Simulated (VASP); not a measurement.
# ScSi2 (P6/mmm) in VASP: settings compared

The runs below take ScSi2 through optical spectrum, equation of state, RPA correlation energy, phonons, with PBEsol+D3, PW91+D4, PBE, PBEsol+D4.

All numbers are computed with VASP 6.6.1; they aren't measurements. Logs are shortened: lines on timing, memory, paths and dates and some standing lists are left out, and cuts for length are marked.

## 1. The structure

The structure is hexagonal, space group P6/mmm (No. 191). Conventional cell: a = 3.660 Å, b = 3.660 Å, c = 3.870 Å, α = 90.00°, β = 90.00°, γ = 120.00°. Sc (site symmetry 6/mmm) has 12 Si at 2.87 Å as nearest neighbours. Si (site symmetry -6m2) has 3 Si at 2.11 Å as nearest neighbours.

## 2. Optical spectrum, PBEsol+D3

File INCAR:

```
SYSTEM = ScSi2
ALGO     = Fast           ! electronic algorithm
CSHIFT   = 0.05         
EDIFF    = 1E-7           ! SCF threshold, eV
ENCUT    = 520            ! plane-wave cutoff, eV
GGA      = PS             ! functional
ISIF     = 2              ! what is computed and relaxed
ISMEAR   = 0              ! smearing method
IVDW     = 11             ! dispersion correction
LASPH    = .TRUE.         ! aspherical terms in the spheres
LCHARG   = .FALSE.        ! write CHGCAR
LOPTICS  = .TRUE.         ! frequency-dependent dielectric function
LREAL    = .FALSE.        ! projectors in reciprocal space
LWAVE    = .FALSE.        ! write WAVECAR
NBANDS   = 58             ! bands
NEDOS    = 1000           ! points of the DOS
NELM     = 80             ! most SCF steps
PREC     = Accurate       ! precision mode
SIGMA    = 0.01           ! smearing width, eV
```

File KPOINTS:

```
k-points
0
G
  8 8 7
  0 0 0
```

File POSCAR:

```
ScSi2
3.66
    1.000000000000      0.000000000000      0.000000000000
   -0.500000000000      0.866025403798      0.000000000000
    0.000000000000      0.000000000000      1.057377049180
Sc Si
1 2
Direct
    0.0000000000      0.0000000000      0.0000000000
    0.6666666667      0.3333333333      0.5000000000
    0.3333333333      0.6666666667      0.5000000000
```

Potentials or basis: VASP PAW PBE potentials, release 64 (Sc_sv, Si).

Command:

```bash
$ cat potpaw_PBE.64/Sc_sv/POTCAR potpaw_PBE.64/Si/POTCAR > POTCAR
$ mpirun -np 1 vasp_std > vasp.out
```

OUTCAR:

```text
SYSTEM = ScSi2
   EDIFF = 1E-7
   ENCUT = 520
   GGA = PS
   ISIF = 2
   ISMEAR = 0
   IVDW = 11
   LASPH = .TRUE.
   LREAL = .FALSE.
   NELM = 80
   PREC = Accurate
 IVDW          = 11

 ion  position               nearest neighbor table
   1  0.000  0.000  0.000-   2 2.87   3 2.87   2 2.87   3 2.87   2 2.87   2 2.87   3 2.87   3 2.87
                             2 2.87   2 2.87   3 2.87   3 2.87
   2  0.667  0.333  0.500-   3 2.11   3 2.11   3 2.11   1 2.87   1 2.87   1 2.87   1 2.87   1 2.87
                             1 2.87
   3  0.333  0.667  0.500-   2 2.11   2 2.11   2 2.11   1 2.87   1 2.87   1 2.87   1 2.87   1 2.87
                             1 2.87

  LATTYP: Found a hexagonal cell.
 ALAT       =     3.6600000000
 C/A-ratio  =     1.0573770492

  Lattice vectors:

 A1 = (   3.6600000000,   0.0000000000,   0.0000000000)
 A2 = (  -1.8300000000,   3.1696529779,   0.0000000000)
 A3 = (   0.0000000000,   0.0000000000,   3.8700000000)

Analysis of symmetry for initial positions (statically):
=====================================================================
 Subroutine PRICEL returns:
 Original cell was already a primitive cell.

 Routine SETGRP: Setting up the symmetry group for a
 hexagonal supercell.

 Subroutine GETGRP returns: Found 24 space group operations
 (whereof 24 operations were pure point group operations)
 out of a pool of 24 trial point group operations.

The static configuration has the point symmetry D_6h.

Analysis of symmetry for dynamics (positions and initial velocities):
=====================================================================
 Subroutine PRICEL returns:
 Original cell was already a primitive cell.

 Routine SETGRP: Setting up the symmetry group for a
 hexagonal supercell.

 Subroutine GETGRP returns: Found 24 space group operations
 (whereof 24 operations were pure point group operations)
 out of a pool of 24 trial point group operations.

The dynamic configuration has the point symmetry D_6h.

 Subroutine INISYM returns: Found 24 space group operations
 (whereof 24 operations are pure point group operations),
 and found     1 'primitive' translations

----------------------------------------------------------------------------------------

                                     Primitive cell

  volume of cell :      44.8956

  direct lattice vectors                    reciprocal lattice vectors
     3.660000000  0.000000000  0.000000000     0.273224044  0.157745975  0.000000000
    -1.830000000  3.169652978  0.000000000     0.000000000  0.315491950  0.000000000
     0.000000000  0.000000000  3.870000000     0.000000000  0.000000000  0.258397933

  length of vectors
     3.660000000  3.660000000  3.870000000     0.315491950  0.315491950  0.258397933

  position of ions in fractional coordinates (direct lattice)
     0.000000000  0.000000000  0.000000000
     0.666666667  0.333333333  0.500000000
     0.333333333  0.666666667  0.500000000

  ion indices of the primitive-cell ions
   primitive index   ion index
                 1           1
                 2           2
                 3           3

[... 104 lines left out ...]
   IMIX   =      4    mixing-type and parameters
     AMIX     =   0.40;   BMIX     =  1.00
     AMIX_MAG =   1.60;   BMIX_MAG =  1.00
  volume/ion in A,a.u.               =      14.97       100.99
  Fermi-wavevector in a.u.,A,eV,Ry     =   1.229112  2.322685 20.554542  1.510716
  Thomas-Fermi vector in A             =   2.364012
   LORBIT       =      0    0 simple, 1 ext, 2 COOP (PROOUT), +10 PAW based schemes
   GGA     = PS    functional components
   LHFCALC =     F    Hartree Fock is set to
   AEXX    =    0.0000 exact exchange contribution
   IVDW    =    11    specifies the selected vdW correction
   LEPSILON=     F    determine dielectric tensor
   LRPA    =     F    only Hartree local field effects (RPA)
 non-spin polarized calculation
 RMM-DIIS sequential band-by-band and
 Gauss-broadening in eV      SIGMA  =   0.01
  energy-cutoff  :      520.00
  volume of cell :       44.90
 maximum number of plane-waves:      1222
 NGX is ok and might be reduce to    28
   NGX = 13   NGY = 13   NGZ = 15

 number of electron      19.0000001 magnetization

 Free energy of the ion-electron system (eV)
  ---------------------------------------------------
  ext. energy  EPLUGINS =         0.00000000
  ---------------------------------------------------
  free energy    TOTEN  =       -18.67329829 eV

  energy without entropy =      -18.67322942  energy(sigma->0) =      -18.67326386

 E-fermi :   9.1348     XC(G=0): -11.3372

 val. band max:        9.1317731439   @ k =   0.3750   0.2500   0.0000
 cond. band min:       9.1897259578   @ k =   0.2500  -0.0000   0.2857
 fundamental gap:      0.0579528139
 Fermi energy:         9.1348188459

 k-point     1 :       0.0000    0.0000    0.0000
  band No.  band energies     occupation
      1     -40.2105      2.00000
      2     -19.0175      2.00000
      3     -18.9323      2.00000
      4     -18.9323      2.00000
      5      -4.7101      2.00000
      6       5.5967      2.00000
[... 949 lines left out ...]
     20      20.7401      0.00000
     21      21.8603      0.00000
 [bands above 21 left out]

------------------------ aborting loop because EDIFF is reached ----------------------------------------

 Edisp (eV)   -0.63333

 E8    (eV) :    -0.3639

  FORCE on cell =-STRESS in cart. coord.  units (eV):
  Direction    XX          YY          ZZ          XY          YZ          ZX
  --------------------------------------------------------------------------------------
  -------------------------------------------------------------------------------------
  Total       8.94351     8.94351    -1.38770     0.00000     0.00000     0.00000
  in kB     319.16467   319.16467   -49.52240     0.00000     0.00000     0.00000
  external pressure =      196.27 kB  Pullay stress =        0.00 kB

 VOLUME and BASIS-vectors are now :
 -----------------------------------------------------------------------------
  energy-cutoff  :      520.00
  volume of cell :       44.90
      direct lattice vectors                 reciprocal lattice vectors
     3.660000000  0.000000000  0.000000000     0.273224044  0.157745975  0.000000000
    -1.830000000  3.169652978  0.000000000     0.000000000  0.315491950  0.000000000
     0.000000000  0.000000000  3.870000000     0.000000000  0.000000000  0.258397933

 POSITION                                       TOTAL-FORCE (eV/Angst)
 -----------------------------------------------------------------------------------
      0.00000      0.00000      0.00000        -0.000000      0.000000      0.000000
      1.83000      1.05655      1.93500         0.000000      0.000000      0.000000
     -0.00000      2.11310      1.93500        -0.000000      0.000000      0.000000
 -----------------------------------------------------------------------------------
    total drift:                               -0.000000      0.000000      0.000000

  FREE ENERGIE OF THE ION-ELECTRON SYSTEM (eV)
  ---------------------------------------------------
  free  energy   TOTEN  =       -19.3066274361 eV

  energy  without entropy=      -19.3065585690  energy(sigma->0) =      -19.30659300

 electrical conductivity sigma (Mega S m-1) (frequency dependency in vasprun.xml)
  --------------------------------------------------------------------------------------
       0.254       0.000      -0.000
       0.000       0.254       0.000
       0.000       0.000       0.000

  frequency dependent IMAGINARY DIELECTRIC FUNCTION (independent particle, no local field effects) density-density
     E(ev)      X         Y         Z        XY        YZ        ZX
  --------------------------------------------------------------------------------------------------------------
     0.00000     0.00000     0.00000     0.00000     0.00000     0.00000     0.00000
     1.17855     8.13468     8.13468     0.00000     0.00000     0.00000    -0.00000
     2.35710     3.83716     3.83716    15.57225     0.00000    -0.00000     0.00000
     3.53566     9.46004     9.46004     5.31940    -0.00000     0.00000    -0.00000
     4.71421    10.48956    10.48956     9.87357     0.00000     0.00000    -0.00000
     5.89276    10.94386    10.94386     6.68276     0.00000     0.00000    -0.00000
[... 92 lines left out ...]
   115.49814     0.00000     0.00000     0.00000     0.00000     0.00000     0.00000
   116.67669     0.00000     0.00000     0.00000     0.00000     0.00000     0.00000

  frequency dependent      REAL DIELECTRIC FUNCTION (independent particle, no local field effects) density-density
     E(ev)        X           Y           Z          XY          YZ          ZX
  --------------------------------------------------------------------------------------------------------------
     0.00000    42.57820    42.57820    25.13961     0.00000    -0.00000     0.00000
     1.17855    -2.16824    -2.16824    35.87096    -0.00000    -0.00000     0.00000
     2.35710     0.88589     0.88589     8.44441    -0.00000     0.00000    -0.00000
     3.53566     2.83759     2.83759     3.57173     0.00000     0.00000     0.00000
     4.71421    -0.37734    -0.37734    -0.55269    -0.00000     0.00000     0.00000
     5.89276    -3.39982    -3.39982    -0.51107    -0.00000    -0.00000    -0.00000
[... 92 lines left out ...]
   115.49814     0.96772     0.96772     0.96723    -0.00000     0.00000     0.00000
   116.67669     0.96841     0.96841     0.96793    -0.00000     0.00000     0.00000

  frequency dependent IMAGINARY DIELECTRIC FUNCTION (independent particle, no local field effects) current-current
     E(ev)      X         Y         Z        XY        YZ        ZX
  --------------------------------------------------------------------------------------------------------------
     0.00000     0.00000     0.00000     0.00000     0.00000     0.00000     0.00000
     1.17855     7.70626     7.70626     0.00000     0.00000     0.00000    -0.00000
     2.35710     3.70737     3.70737    15.16975     0.00000    -0.00000     0.00000
     3.53566     9.70475     9.70475     5.33244     0.00000     0.00000    -0.00000
     4.71421    10.37908    10.37908     9.93664    -0.00000     0.00000    -0.00000
     5.89276    10.98064    10.98064     6.66981     0.00000     0.00000    -0.00000
[... 92 lines left out ...]
   115.49814     0.00000     0.00000     0.00000     0.00000     0.00000     0.00000
   116.67669     0.00000     0.00000     0.00000     0.00000     0.00000     0.00000

  frequency dependent      REAL DIELECTRIC FUNCTION (independent particle, no local field effects) current-current
     E(ev)        X           Y           Z          XY          YZ          ZX
  --------------------------------------------------------------------------------------------------------------
     0.00000    42.56713    42.56713    25.32795    -0.00000    -0.00000    -0.00000
     1.17855    -3.20979    -3.20979    35.45120     0.00000    -0.00000    -0.00000
     2.35710     0.41320     0.41320     7.64774    -0.00000    -0.00000     0.00000
     3.53566     2.47014     2.47014     3.30242     0.00000     0.00000    -0.00000
     4.71421    -0.69920    -0.69920    -0.73659     0.00000    -0.00000    -0.00000
     5.89276    -3.62416    -3.62416    -0.63726    -0.00000     0.00000     0.00000
[... 92 lines left out ...]
   115.49814     0.96770     0.96770     0.96724     0.00000     0.00000     0.00000
   116.67669     0.96838     0.96838     0.96794     0.00000     0.00000     0.00000
```

Run time: 61 s. Hardware: 1 thread of Intel Xeon Platinum 8559C (Emerald Rapids), shared host; peak memory 0.26 GiB.

What came out:

| Item | Value |
| --- | --- |
| Free energy | -19.3066 eV |
| Pressure | 19.6 GPa |
| Band gap on the k mesh | none (metal or under the smearing width) |
| Dispersion energy per atom | -0.211 eV |

Stress tensor (GPa, compression positive):
```
31.92  0.00  0.00
 0.00 31.92  0.00
 0.00  0.00 -4.95
```

Dielectric function (mean over the directions given):
```tsv
energy (eV)	real part	imaginary part
0.35	40.58	0.00
0.82	34.88	145.18
1.30	22.77	0.49
1.77	-7.79	38.43
2.36	3.41	7.75
2.83	0.50	13.02
3.30	4.75	5.91
3.77	0.97	11.47
4.36	1.34	5.38
4.83	-1.37	12.65
5.30	-0.08	16.78
5.77	-1.97	8.75
6.36	-2.18	8.01
6.84	-1.37	6.45
7.31	-3.56	2.37
7.78	-5.51	4.78
8.37	-3.55	3.20
8.84	-3.54	2.15
9.31	-3.26	1.87
9.78	-2.31	2.28
10.37	-2.38	1.16
10.84	-1.65	0.56
11.31	-1.15	1.03
11.79	-1.18	0.54
12.37	-1.08	0.66
12.85	-0.87	0.72
13.32	-0.78	0.45
13.79	-0.60	0.34
14.38	-0.46	0.21
14.85	-0.31	0.26
15.32	-0.22	0.28
15.79	-0.09	0.08
16.38	-0.05	0.13
16.85	0.10	0.23
17.32	0.13	0.06
17.80	0.21	0.06
18.39	0.32	0.07
18.86	0.35	0.13
19.33	0.40	0.10
19.92	0.46	0.10
```

Caveat: spectra need much finer meshes, so this one isn't converged; independent-particle spectra lack excitons; the intraband (Drude) part of a metal's response may be missing; so large a pressure means that the cell lies far from this level's equilibrium, or that cutoff or potentials fall short; the potentials were made for another functional, which shifts forces and pressure; pairwise dispersion overbinds metals, which lowers pressure and volume.

(Part 1 of 3 ends here.)
